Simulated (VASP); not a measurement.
# Ti2CuSb3 (P-4m2) in VASP: notebook

Runs on Ti2CuSb3. Level: PBEsol. Tasks: single point.

All numbers are computed with VASP 6.6.1; they aren't measurements. Logs are shortened: lines on timing, memory, paths and dates and some standing lists are left out, and cuts for length are marked.

## 1. The cell of the first run

Symmetry: P-4m2, No. 115, tetragonal system. Conventional cell: a = 3.974 Å, b = 3.974 Å, c = 8.662 Å, α = 90.00°, β = 90.00°, γ = 90.00°. Within 4.0 Å of Ti (site symmetry 2mm) lie 7 Sb at 2.96 to 3.18 Å and 2 Cu at 3.02 Å and 4 Ti at 3.97 Å. Cu (site symmetry -4m2) has 8 Sb at 2.81 to 3.77 Å and 4 Ti at 3.02 Å within 3.8 Å. Sb (site symmetry 2mm) has 5 Ti at 2.96 to 3.18 Å and 10 Sb at 3.60 to 3.97 Å and 2 Cu at 3.77 Å within 4.0 Å. Sb (site symmetry -4m2) has 4 Cu at 2.81 Å and 4 Ti at 3.02 Å and 4 Sb at 3.77 Å within 3.8 Å.

## 2. Single point, PBEsol (equal strain along all axes, cell held: +6.0 %, then relaxed in part)

INCAR reads:

```
PREC = Accurate
ENCUT = 520
EDIFF = 1E-6
ISMEAR = 0
SIGMA = 0.1
LREAL = F
LASPH = T
NELM = 60
ALGO = Normal
ISIF = 2
LWAVE = F
LCHARG = F
GGA = PS
NBANDS = 34
```

KPOINTS reads:

```
regular mesh
0
Gamma
  10 10 6
```

POSCAR reads:

```
Ti2CuSb3
1.0
    3.9736446677      0.0000000000      0.0000000000
    0.0000000000      3.9736446677      0.0000000000
    0.0000000000      0.0000000000      8.6617137110
Ti Cu Sb
2 1 3
Direct
    0.0000000000      0.5000000000      0.7371546153
    0.5000000000      0.0000000000      0.2628453847
    0.0000000000      0.0000000000      0.0000000000
    0.0000000000      0.5000000000      0.3702378503
    0.5000000000      0.0000000000      0.6297621497
    0.5000000000      0.5000000000      0.0000000000
```

Potentials or basis: VASP PAW PBE potentials, release 64 (Ti_sv, Cu, Sb).

Command:

```
cat potpaw_PBE.64/Ti_sv/POTCAR potpaw_PBE.64/Cu/POTCAR potpaw_PBE.64/Sb/POTCAR > POTCAR
mpirun -np 1 vasp_std > vasp.out
```

OUTCAR:

```text
PREC = Accurate
   ENCUT = 520
   EDIFF = 1E-6
   ISMEAR = 0
   LREAL = F
   LASPH = T
   NELM = 60
   ISIF = 2
   GGA = PS

 ion  position               nearest neighbor table
   1  0.000  0.500  0.737-   5 2.96   5 2.96   5 2.96   5 2.96   6 3.02   6 3.02   4 3.18
   2  0.500  0.000  0.263-   4 2.96   4 2.96   4 2.96   4 2.96   6 3.02   6 3.02   5 3.18
   3  0.000  0.000  0.000-   6 2.81   6 2.81   6 2.81   6 2.81
   4  0.000  0.500  0.370-   2 2.96   2 2.96   2 2.96   2 2.96   1 3.18   5 3.60   5 3.60   5 3.60
                             5 3.60   6 3.77   6 3.77
   5  0.500  0.000  0.630-   1 2.96   1 2.96   1 2.96   1 2.96   2 3.18   4 3.60   4 3.60   4 3.60
                             4 3.60   6 3.77   6 3.77
   6  0.500  0.500  0.000-   3 2.81   3 2.81   3 2.81   3 2.81   2 3.02   1 3.02   1 3.02   2 3.02
                             4 3.77   5 3.77   4 3.77   5 3.77

  LATTYP: Found a simple tetragonal cell.
 ALAT       =     3.9736446677
 C/A-ratio  =     2.1797907048

  Lattice vectors:

 A1 = (   3.9736446677,   0.0000000000,   0.0000000000)
 A2 = (   0.0000000000,   3.9736446677,   0.0000000000)
 A3 = (   0.0000000000,   0.0000000000,   8.6617137110)

Analysis of symmetry for initial positions (statically):
=====================================================================
 Subroutine PRICEL returns:
 Original cell was already a primitive cell.

 Routine SETGRP: Setting up the symmetry group for a
 simple tetragonal supercell.

 Subroutine GETGRP returns: Found  8 space group operations
 (whereof  8 operations were pure point group operations)
 out of a pool of 16 trial point group operations.

The static configuration has the point symmetry D_2d.

Analysis of symmetry for dynamics (positions and initial velocities):
=====================================================================
 Subroutine PRICEL returns:
 Original cell was already a primitive cell.

 Routine SETGRP: Setting up the symmetry group for a
 simple tetragonal supercell.

 Subroutine GETGRP returns: Found  8 space group operations
 (whereof  8 operations were pure point group operations)
 out of a pool of 16 trial point group operations.

The dynamic configuration has the point symmetry D_2d.

 Subroutine INISYM returns: Found  8 space group operations
 (whereof  8 operations are pure point group operations),
 and found     1 'primitive' translations

----------------------------------------------------------------------------------------

                                     Primitive cell
[... 98 lines left out ...]
   NELM   =     60;   NELMIN=  2; NELMDL= -5     # of ELM steps
   EDIFF  = 0.1E-05   stopping-criterion for ELM
   LREAL  =      F    real-space projection
   EDIFFG = 0.1E-04   stopping-criterion for IOM
   NSW    =      0    number of steps for IOM
   IBRION =     -1    ionic relax: 0-MD 1-quasi-New 2-CG
   NFREE  =      0    steps in history (QN), initial steepest desc. (CG)
   ISIF   =      2    stress and relaxation
   ISYM   =      2    0-nonsym 1-usesym 2-fastsym
   POTIM  = 0.5000    time-step for ionic-motion
   TEBEG  =    0.0;   TEEND  =   0.0 temperature during run
   PSTRESS=    0.0 pullay stress
   NELECT =      50.0000    total number of electrons
   NUPDOWN=      -1.0000    fix difference up-down
   EMIN   =  10.00;   EMAX   =-10.00  energy-range for DOS
   EFERMI =   0.00;   METHOD = LEGACY
   ISMEAR =     0;   SIGMA  =   0.10  broadening in eV -4-tet -1-fermi 0-gaus
   EFERMI_NEDOS =   21; number of points for ismear=-14 and -15
   IALGO  =     38    algorithm
   IMIX   =      4    mixing-type and parameters
     AMIX     =   0.40;   BMIX     =  1.00
     AMIX_MAG =   1.60;   BMIX_MAG =  1.00
  volume/ion in A,a.u.               =      22.79       153.83
  Fermi-wavevector in a.u.,A,eV,Ry     =   1.170588  2.212091 18.643752  1.370277
  Thomas-Fermi vector in A             =   2.307045
   LORBIT       =      0    0 simple, 1 ext, 2 COOP (PROOUT), +10 PAW based schemes
   GGA     = PS    functional components
   LHFCALC =     F    Hartree Fock is set to
   AEXX    =    0.0000 exact exchange contribution
   IVDW    =     0    specifies the selected vdW correction
   LEPSILON=     F    determine dielectric tensor
   LRPA    =     F    only Hartree local field effects (RPA)
 non-spin polarized calculation
 Gauss-broadening in eV      SIGMA  =   0.10
  energy-cutoff  :      520.00
  volume of cell :      136.77
 maximum number of plane-waves:      3744
 NGX is ok and might be reduce to    30
   NGX = 15   NGY = 15   NGZ = 33

 number of electron      50.0000005 magnetization

 Free energy of the ion-electron system (eV)
  ---------------------------------------------------
  ext. energy  EPLUGINS =         0.00000000
  ---------------------------------------------------
  free energy    TOTEN  =       -35.83062405 eV

  energy without entropy =      -35.80457194  energy(sigma->0) =      -35.81759800

 E-fermi :   7.1420     XC(G=0): -10.5752

 val. band max:        7.1419262592   @ k =   0.2000   0.2000   0.5000
 cond. band min:       7.1424296648   @ k =   0.1000   0.1000   0.1667
 fundamental gap:      0.0005034056
 Fermi energy:         7.1420164708

 k-point     1 :       0.0000    0.0000    0.0000
  band No.  band energies     occupation
      1     -49.9742      2.00000
      2     -49.9741      2.00000
      3     -26.3546      2.00000
      4     -26.3546      2.00000
      5     -26.3427      2.00000
      6     -26.3401      2.00000
[... 877 lines left out ...]
     33       9.7351      0.00000
     34      10.1930      0.00000

 [... further k-points ...]
[... 5 lines left out ...]
  --------------------------------------------------------------------------------------
  -------------------------------------------------------------------------------------
  Total      -10.6632682    -10.6632682    -10.1451626      0.0000000      0.0000000     -0.0000000
  in kB     -124.9162768   -124.9162768   -118.8468593      0.0000000      0.0000000     -0.0000000
  external PRESSURE =    -122.8931377 kB  Pullay stress =       0.0000000 kB

 VOLUME and BASIS-vectors are now :
 -----------------------------------------------------------------------------
  energy-cutoff  :      520.00
  volume of cell :      136.77
      direct lattice vectors                 reciprocal lattice vectors
     3.973644668  0.000000000  0.000000000     0.251658133  0.000000000  0.000000000
     0.000000000  3.973644668  0.000000000     0.000000000  0.251658133  0.000000000
     0.000000000  0.000000000  8.661713711     0.000000000  0.000000000  0.115450595

 POSITION                                       TOTAL-FORCE (eV/Angst)
 -----------------------------------------------------------------------------------
      0.00000      1.98682      6.38502         0.000000      0.000000     -0.001588
      1.98682      0.00000      2.27669         0.000000     -0.000000      0.001588
      0.00000      0.00000      0.00000        -0.000000     -0.000000      0.000000
      0.00000      1.98682      3.20689         0.000000     -0.000000      0.005545
      1.98682      0.00000      5.45482         0.000000     -0.000000     -0.005545
      1.98682      1.98682      0.00000         0.000000     -0.000000      0.000000
 -----------------------------------------------------------------------------------
    total drift:                                0.000000      0.000000     -0.000000

  FREE ENERGIE OF THE ION-ELECTRON SYSTEM (eV)
  ---------------------------------------------------
  free  energy   TOTEN  =       -35.8306240493 eV

  energy  without entropy=      -35.8045719415  energy(sigma->0) =      -35.81759800
```

OSZICAR:

```text
N       E                     dE             d eps       ncg     rms          rms(c)
DAV:   1     0.484803698330E+03    0.48480E+03   -0.22077E+04  5712   0.153E+03
DAV:   2     0.163504937423E+02   -0.46845E+03   -0.45672E+03  5798   0.427E+02
DAV:   3    -0.351792097902E+02   -0.51530E+02   -0.49514E+02  8790   0.134E+02
DAV:   4    -0.412606100791E+02   -0.60814E+01   -0.60060E+01  9984   0.361E+01
[... 12 lines left out ...]
DAV:  17    -0.358306487403E+02    0.16009E-04   -0.99594E-06  7670   0.165E-02    0.201E-01
DAV:  18    -0.358306334654E+02    0.15275E-04   -0.12730E-05  7786   0.230E-02    0.126E-01
DAV:  19    -0.358306259311E+02    0.75344E-05   -0.10888E-05  7798   0.201E-02    0.635E-02
DAV:  20    -0.358306241802E+02    0.17508E-05   -0.35042E-06  6270   0.110E-02    0.321E-02
DAV:  21    -0.358306240493E+02    0.13098E-06   -0.22759E-06  4954   0.857E-03
   1 F= -.35830624E+02 E0= -.35817598E+02  d E =-.260521E-01
```

Wall time 8 min (1 thread of Intel Xeon Platinum 8259CL at 2.50GHz (Skylake/Cascade Lake), shared host); peak memory 0.5 GiB.

Results:

- Free energy: -35.8306 eV
- Pressure: -12.3 GPa
- Largest force: 0.006 eV/Å
- Band gap on the k mesh: zero (bands 25 and 26 overlap by 1.70 eV)

Forces on the atoms (eV/Å):
```
Ti   0.000  0.000 -0.002
Ti   0.000  0.000  0.002
Cu   0.000  0.000  0.000
Sb   0.000  0.000  0.006
Sb   0.000  0.000 -0.006
Sb   0.000  0.000  0.000
```

Stress tensor (GPa, compression positive):
```
-12.49   0.00   0.00
  0.00 -12.49   0.00
  0.00   0.00 -11.88
```

Caveat: the cell differs from its parent crystal (equal strain along all axes, cell held: +6.0 %, then relaxed in part); the cell stands under tension; the PAW data sets were made with another functional, which shifts forces and pressure a little; spin-orbit coupling is left out, which moves the levels of the heavy elements.

[end of part 1 of 2]
